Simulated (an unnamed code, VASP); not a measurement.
# WF6 (Pnma): VASP beside the unnamed code, part 2 of 3

Aim: how closely do two programs agree when they are given the same cell, functional and k mesh? Of the first pair: The structure shown is the start of the unnamed-code relaxation below; VASP solves that cell, so the two are compared at the walk's first step.

VASP 6.6.1 and the unnamed code.

So far: Starting point; the unnamed code: relaxation, PBEsol.

## Step 3: VASP: single point, PBEsol, start cell, pair 1

Level of this step: PBEsol, no spin polarisation; plane waves and PAW (W, F) (VASP).

The same cell, functional, mesh and smearing now go to VASP, with its own data sets.

Lines of VASP's logs that name or quote its potential files are left out.

Input file INCAR:

```
SYSTEM = WF6
PREC = Accurate
ENCUT = 520
EDIFF = 1E-06
NELM = 120
ISMEAR = -1
SIGMA = 0.01
LREAL = .FALSE.
ALGO = Normal
GGA = PS
NBANDS = 116
LASPH = .TRUE.
LORBIT = 11
LWAVE = .FALSE.
LCHARG = .FALSE.
ISIF = 2
GGA_COMPAT = .FALSE.
EFERMI = MIDGAP
KPAR = 4
```

Input file POSCAR:

```
WF6
1.0
    9.3851330000      0.0000000000      0.0000000000
    0.0000000000      8.5387200000      0.0000000000
    0.0000000000      0.0000000000      4.9624070000
W F
4 24
Direct
    0.3721328990      0.7500000000      0.5830096161
    0.1278671543      0.2500000000      0.0830096161
    0.6278671544      0.2500000000      0.4169904847
    0.8721328990      0.7500000000      0.9169904847
    0.7408647538      0.4033751838      0.5707600667
    0.7591352994      0.5966248162      0.0707600667
    0.2591352994      0.9033751838      0.4292400341
    0.2408647538      0.0966248162      0.9292400341
    0.9877551016      0.7500000000      0.2192252671
    0.5122449517      0.2500000000      0.7192252671
    0.0122449517      0.2500000000      0.7807748337
    0.4877551016      0.7500000000      0.2807748337
    0.7562282815      0.7500000000      0.6144050156
    0.7437717718      0.2500000000      0.1144050156
    0.2437717718      0.2500000000      0.3855950852
    0.2562282815      0.7500000000      0.8855950852
    0.9855630176      0.9027300638      0.7613235372
    0.5144370357      0.0972699362      0.2613235372
    0.0144370357      0.4027300638      0.2386765636
    0.4855630176      0.5972699362      0.7386765636
    0.0144370357      0.0972699362      0.2386765636
    0.4855630176      0.9027300638      0.7386765636
    0.9855630176      0.5972699362      0.7613235372
    0.5144370357      0.4027300638      0.2613235372
    0.7591352994      0.9033751838      0.0707600667
    0.7408647538      0.0966248162      0.5707600667
    0.2408647538      0.4033751838      0.9292400341
    0.2591352994      0.5966248162      0.4292400341
```

Input file KPOINTS:

```
Automatic mesh
0
Gamma
3 3 6
0 0 0
```

The projector-augmented-wave data sets are W and F (PBE family, release 64).

On the command line:

```
$ mpirun -np 4 vasp_std
```

Numbers of over 12 decimals in the logs are rounded to 6 here.

The log of the run:

```text
[banner, memory and clock lines left out]
running    4 mpi-ranks, on    1 nodes
 distrk:  each k-point on    1 cores,    4 groups
 distr:  one band on    1 cores,    1 groups

 POSCAR found type information on POSCAR W F
 POSCAR found :  2 types and      28 ions
|                                                                             |
|               ----> ADVICE to this user running VASP <----                  |
|                                                                             |
|     You have a (more or less) 'large supercell' and for larger cells it     |
|     might be more efficient to use real-space projection operators.         |
|     Therefore, try LREAL= Auto in the INCAR file.                           |
|     Mind: For very accurate calculation, you might also keep the            |
|     reciprocal projection scheme (i.e. LREAL=.FALSE.).                      |
|                                                                             |

|                                                                             |
|               ----> ADVICE to this user running VASP <----                  |
|                                                                             |
|     You enforced a specific xc type in the INCAR file but a different       |
|     [... a line on the potential file left out ...]
|     I HOPE YOU KNOW WHAT YOU ARE DOING!                                     |
|                                                                             |

 LDA part: xc-table for (Slater+PW92), standard interpolation
 POSCAR, INCAR and KPOINTS ok, starting setup
 FFT: planning ... GRIDC
 FFT: planning ... GRID_SOFT
 FFT: planning ... GRID
 WAVECAR not read
 entering main loop
       N       E                     dE             d eps       ncg     rms          rms(c)
DAV:   1     0.148043892264E+04    0.14804E+04   -0.10972E+05  3752   0.158E+03
DAV:   2    -0.110787816077E+03   -0.15912E+04   -0.15469E+04  4636   0.410E+02
DAV:   3    -0.210829043060E+03   -0.10004E+03   -0.99461E+02  4072   0.106E+02
DAV:   4    -0.212104550321E+03   -0.12755E+01   -0.12732E+01  4208   0.138E+01
DAV:   5    -0.212126177888E+03   -0.21628E-01   -0.21611E-01  4184   0.171E+00    0.116E+02
DAV:   6    -0.177210539349E+03    0.34916E+02   -0.12637E+02  4296   0.363E+01    0.362E+01
DAV:   7    -0.176400862311E+03    0.80968E+00   -0.17385E+01  4164   0.142E+01    0.297E+01
DAV:   8    -0.176037379118E+03    0.36348E+00   -0.14512E+00  4252   0.535E+00    0.919E+00
DAV:   9    -0.175851986011E+03    0.18539E+00   -0.37884E-01  4180   0.288E+00    0.378E+00
DAV:  10    -0.175848337741E+03    0.36483E-02   -0.83572E-02  4220   0.933E-01    0.315E-01
DAV:  11    -0.175846145516E+03    0.21922E-02   -0.57767E-03  4176   0.265E-01    0.608E-01
DAV:  12    -0.175846012329E+03    0.13319E-03   -0.78674E-04  4268   0.101E-01    0.961E-02
DAV:  13    -0.175846017753E+03   -0.54238E-05   -0.11962E-04  4084   0.438E-02    0.124E-01
DAV:  14    -0.175846018968E+03   -0.12149E-05   -0.24275E-06  3016   0.577E-03    0.911E-02
DAV:  15    -0.175846017552E+03    0.14157E-05   -0.36746E-06  3300   0.893E-03    0.286E-02
DAV:  16    -0.175846017572E+03   -0.20267E-07   -0.68328E-07  2412   0.393E-03
   1 F= -.17584602E+03 E0= -.17584602E+03  d E =0.000000E+00
```

From OUTCAR (step 3):

```text
ion  position               nearest neighbor table
   1  0.372  0.750  0.583-   7 1.85  28 1.85  12 1.85  22 1.85  20 1.85  16 1.85
   2  0.128  0.250  0.083-   8 1.85  27 1.85  11 1.85  21 1.85  19 1.85  15 1.85
   3  0.628  0.250  0.417-   5 1.85  26 1.85  10 1.85  24 1.85  18 1.85  14 1.85
   4  0.872  0.750  0.917-   6 1.85  25 1.85   9 1.85  23 1.85  17 1.85  13 1.85
   5  0.741  0.403  0.571-   3 1.85
   6  0.759  0.597  0.071-   4 1.85
   7  0.259  0.903  0.429-   1 1.85
   8  0.241  0.097  0.929-   2 1.85
   9  0.988  0.750  0.219-   4 1.85
  10  0.512  0.250  0.719-   3 1.85
  11  0.012  0.250  0.781-   2 1.85
  12  0.488  0.750  0.281-   1 1.85
  13  0.756  0.750  0.614-   4 1.85
  14  0.744  0.250  0.114-   3 1.85
  15  0.244  0.250  0.386-   2 1.85
  16  0.256  0.750  0.886-   1 1.85
  17  0.986  0.903  0.761-   4 1.85
  18  0.514  0.097  0.261-   3 1.85
  19  0.014  0.403  0.239-   2 1.85
  20  0.486  0.597  0.739-   1 1.85
  21  0.014  0.097  0.239-   2 1.85
  22  0.486  0.903  0.739-   1 1.85
  23  0.986  0.597  0.761-   4 1.85
  24  0.514  0.403  0.261-   3 1.85
  25  0.759  0.903  0.071-   4 1.85
  26  0.741  0.097  0.571-   3 1.85
  27  0.241  0.403  0.929-   2 1.85
  28  0.259  0.597  0.429-   1 1.85

  LATTYP: Found a simple orthorhombic cell.
 ALAT       =     4.9624070000
 B/A-ratio  =     1.7206811130
 C/A-ratio  =     1.8912461231

 Subroutine GETGRP returns: Found  8 space group operations
 (whereof  2 operations were pure point group operations)

The static configuration has the point symmetry S_2 .
 The point group associated with its full space group is D_2h.

 Found     16 irreducible k-points:

   k-points           NKPTS =     16   k-points in BZ     NKDIM =     16   number of bands    NBANDS=    116

   dimension x,y,z NGX =    70 NGY =   64 NGZ =   40
   dimension x,y,z NGXF=   140 NGYF=  128 NGZF=   80

   ENCUT  =  520.0 eV  38.22 Ry    6.18 a.u.  17.45 15.88  9.23*2*pi/ulx,y,z

   NELECT =     192.0000    total number of electrons

 k-points in reciprocal lattice and weights: Automatic mesh
   0.00000000  0.00000000  0.00000000       0.019
   0.33333333  0.00000000  0.00000000       0.037
   0.00000000  0.33333333  0.00000000       0.037
   0.33333333  0.33333333  0.00000000       0.074
   0.00000000  0.00000000  0.16666667       0.037
   0.33333333  0.00000000  0.16666667       0.074
   0.00000000  0.33333333  0.16666667       0.074
   0.33333333  0.33333333  0.16666667       0.148
   0.00000000  0.00000000  0.33333333       0.037
[...]
0.00000000  0.33333333  0.50000000       0.037
   0.33333333  0.33333333  0.50000000       0.074

 average (electrostatic) potential at core
       1 -49.2844       2 -49.2844       3 -49.2844       4 -49.2844       5 -80.3393
       6 -80.3393       7 -80.3393       8 -80.3393       9 -80.3396      10 -80.3396
      11 -80.3396      12 -80.3396      13 -80.3417      14 -80.3417      15 -80.3417
      16 -80.3417      17 -80.3199      18 -80.3199      19 -80.3199      20 -80.3199
      21 -80.3199      22 -80.3199      23 -80.3199      24 -80.3199      25 -80.3393
      26 -80.3393      27 -80.3393      28 -80.3393

 E-fermi :  -1.6131

 k-point     1 :       0.0000    0.0000    0.0000
  band No.  band energies     occupation
    ...
     92      -4.1505      2.00000
     93      -4.1471      2.00000
     94      -4.1371      2.00000
     95      -4.1327      2.00000
     96      -4.0344      2.00000
     97       0.8082      0.00000
     98       0.8481      0.00000
     99       0.9212      0.00000
    100       0.9577      0.00000
    101       0.9605      0.00000
    ...

 k-point     2 :       0.3333    0.0000    0.0000
  band No.  band energies     occupation
    ...
     92      -4.1771      2.00000
     93      -4.1616      2.00000
     94      -4.1540      2.00000
     95      -4.0901      2.00000
     96      -4.0465      2.00000
     97       0.8435      0.00000
     98       0.8660      0.00000
     99       0.9027      0.00000
    100       0.9179      0.00000
    101       0.9694      0.00000
    ...

 k-point     3 :       0.0000    0.3333    0.0000
  band No.  band energies     occupation
    ...
     92      -4.1586      2.00000
     93      -4.1497      2.00000
     94      -4.1452      2.00000
     95      -4.1420      2.00000
     96      -4.1069      2.00000
     97       0.8576      0.00000
     98       0.8775      0.00000
     99       0.9197      0.00000
    100       0.9199      0.00000
    101       0.9366      0.00000
    ...

  Total        0.6464645      1.0491372      0.8278754      0.0000000     -0.0000000      0.0000000
  in kB        2.6045318      4.2268545      3.3354156      0.0000000     -0.0000000      0.0000000
  external PRESSURE =       3.3889340 kB  Pullay stress =       0.0000000 kB

  energy-cutoff  :      520.00
  volume of cell :      397.67
      direct lattice vectors                 reciprocal lattice vectors
     9.385133000  0.000000000  0.000000000     0.106551500  0.000000000  0.000000000
     0.000000000  8.538720000  0.000000000     0.000000000  0.117113572  0.000000000
     0.000000000  0.000000000  4.962407000     0.000000000  0.000000000  0.201515112

 POSITION                                       TOTAL-FORCE (eV/Angst)
 -----------------------------------------------------------------------------------
      3.49252      6.40404      2.89313         0.013466     -0.000000      0.005213
      1.20005      2.13468      0.41193        -0.013466     -0.000000      0.005213
      5.89262      2.13468      2.06928        -0.013466     -0.000000     -0.005213
      8.18508      6.40404      4.55048         0.013466     -0.000000     -0.005213
      6.95311      3.44431      2.83234        -0.060491     -0.067880     -0.040196
      7.12459      5.09441      0.35114         0.060491      0.067880     -0.040196
      2.43202      7.71367      2.13006         0.060491     -0.067880      0.040196
      2.26055      0.82505      4.61127        -0.060491      0.067880      0.040196
      9.27021      6.40404      1.08789        -0.061436     -0.000000     -0.090197
      4.80749      2.13468      3.56909         0.061436     -0.000000     -0.090197
      0.11492      2.13468      3.87452         0.061436     -0.000000      0.090197
      4.57765      6.40404      1.39332        -0.061436     -0.000000      0.090197
      7.09730      6.40404      3.04893         0.065756     -0.000000      0.080193
      6.98040      2.13468      0.56772        -0.065756     -0.000000      0.080193
      2.28783      2.13468      1.91348        -0.065756     -0.000000     -0.080193
      2.40474      6.40404      4.39468         0.065756     -0.000000     -0.080193
      9.24964      7.70816      3.77800        -0.069069     -0.067813      0.042526
      4.82806      0.83056      1.29679         0.069069      0.067813      0.042526
      0.13549      3.43880      1.18441         0.069069     -0.067813     -0.042526
      4.55707      5.09992      3.66561        -0.069069      0.067813     -0.042526
      0.13549      0.83056      1.18441         0.069069      0.067813     -0.042526
      4.55707      7.70816      3.66561        -0.069069     -0.067813     -0.042526
      9.24964      5.09992      3.77800        -0.069069      0.067813      0.042526
      4.82806      3.43880      1.29679         0.069069     -0.067813      0.042526
      7.12459      7.71367      0.35114         0.060491     -0.067880     -0.040196
      6.95311      0.82505      2.83234        -0.060491      0.067880     -0.040196
      2.26055      3.44431      4.61127        -0.060491     -0.067880      0.040196
      2.43202      5.09441      2.13006         0.060491      0.067880      0.040196
 -----------------------------------------------------------------------------------
    total drift:                               -0.000832     -0.000164     -0.007286

  FREE ENERGIE OF THE ION-ELECTRON SYSTEM (eV)
  ---------------------------------------------------
  free  energy   TOTEN  =      -175.8460175722 eV

  energy  without entropy=     -175.8460175722  energy(sigma->0) =     -175.84601757

 total charge
# of ion       s       p       d       tot
------------------------------------------
    1        0.707   1.172   4.083   5.962
    2        0.707   1.172   4.083   5.962
    3        0.707   1.172   4.083   5.962
    4        0.707   1.172   4.083   5.962
    5        1.748   4.308   0.000   6.056
    6        1.748   4.308   0.000   6.056
    7        1.748   4.308   0.000   6.056
    8        1.748   4.308   0.000   6.056
    9        1.748   4.308   0.000   6.056
   10        1.748   4.308   0.000   6.056
   11        1.748   4.308   0.000   6.056
   12        1.748   4.308   0.000   6.056
   13        1.748   4.311   0.000   6.059
   14        1.748   4.311   0.000   6.059
   15        1.748   4.311   0.000   6.059
   16        1.748   4.311   0.000   6.059
   17        1.748   4.308   0.000   6.056
   18        1.748   4.308   0.000   6.056
   19        1.748   4.308   0.000   6.056
   20        1.748   4.308   0.000   6.056
   21        1.748   4.308   0.000   6.056
   22        1.748   4.308   0.000   6.056
   23        1.748   4.308   0.000   6.056
   24        1.748   4.308   0.000   6.056
   25        1.748   4.308   0.000   6.056
   26        1.748   4.308   0.000   6.056
   27        1.748   4.308   0.000   6.056
   28        1.748   4.308   0.000   6.056
--------------------------------------------------
tot         44.780 108.091  16.331 169.202

[... 3 further parts left out ...]
```

The run ends at a pressure of 0.34 GPa, with forces up to 0.11 eV/Å.

## Step 4: Side by side

Known differences besides the potentials themselves: the data sets hold 224 valence electrons in the unnamed code (on its default PAW (the set named soft_2) files) and 192 in VASP; the cutoff is 420 eV in the unnamed code and 520 eV in VASP; the unnamed code makes its cores anew for this functional, VASP keeps those of its PBE data sets. Total energies have different zeros and are not compared.

Forces on 10 of the 28 atoms, those with the largest forces and the largest differences (eV/Å; atoms numbered as in POSCAR):

| atom | unnamed code x, y, z | VASP x, y, z |
| --- | --- | --- |
| F6 | 0.246, 0.300, -0.176 | 0.060, 0.068, -0.040 |
| F7 | 0.246, -0.300, 0.176 | 0.060, -0.068, 0.040 |
| F8 | -0.246, 0.300, 0.176 | -0.060, 0.068, 0.040 |
| F9 | -0.252, 0.000, -0.355 | -0.061, 0.000, -0.090 |
| F10 | 0.252, 0.000, -0.355 | 0.061, 0.000, -0.090 |
| F11 | 0.252, 0.000, 0.355 | 0.061, 0.000, 0.090 |
| F12 | -0.252, 0.000, 0.355 | -0.061, 0.000, 0.090 |
| F18 | 0.257, 0.296, 0.176 | 0.069, 0.068, 0.043 |
| F19 | 0.257, -0.296, -0.176 | 0.069, -0.068, -0.043 |
| F20 | -0.257, 0.296, -0.176 | -0.069, 0.068, -0.043 |

The forces differ by 174 meV/Å r.m.s., where the r.m.s. force is 0.229 eV/Å in the unnamed code and 0.056 eV/Å in VASP: the atoms lie near their places of rest in VASP, so a percentage would say little (all taken over all components).

## Step 5: unnamed code: relaxation, PBEsol

This run makes the geometry at which the two programs are then compared. The cell compared in this pair holds 521.39 Å³, against 397.67 Å³ for the pair before.

The structure compared here is the end of the unnamed-code relaxation.

This is the run of step 2 again, met here at its other cell.

(Continued in part 3 of 3.)

[Lines on the potential files, build, host, timing and source positions are cut from VASP's logs without a mark.]

[Logs are printed without paths, hosts, clocks, repeated set-up lines and the standing remarks that a program may print on its own settings, such as how far it seeks lower states.]

[Hosts, paths, dates, database ids (printed as entryN), source tags and the programs' standing remarks are cut or masked in the printed files.]

[VASP runs that did not converge can be left out without a line of their own.]
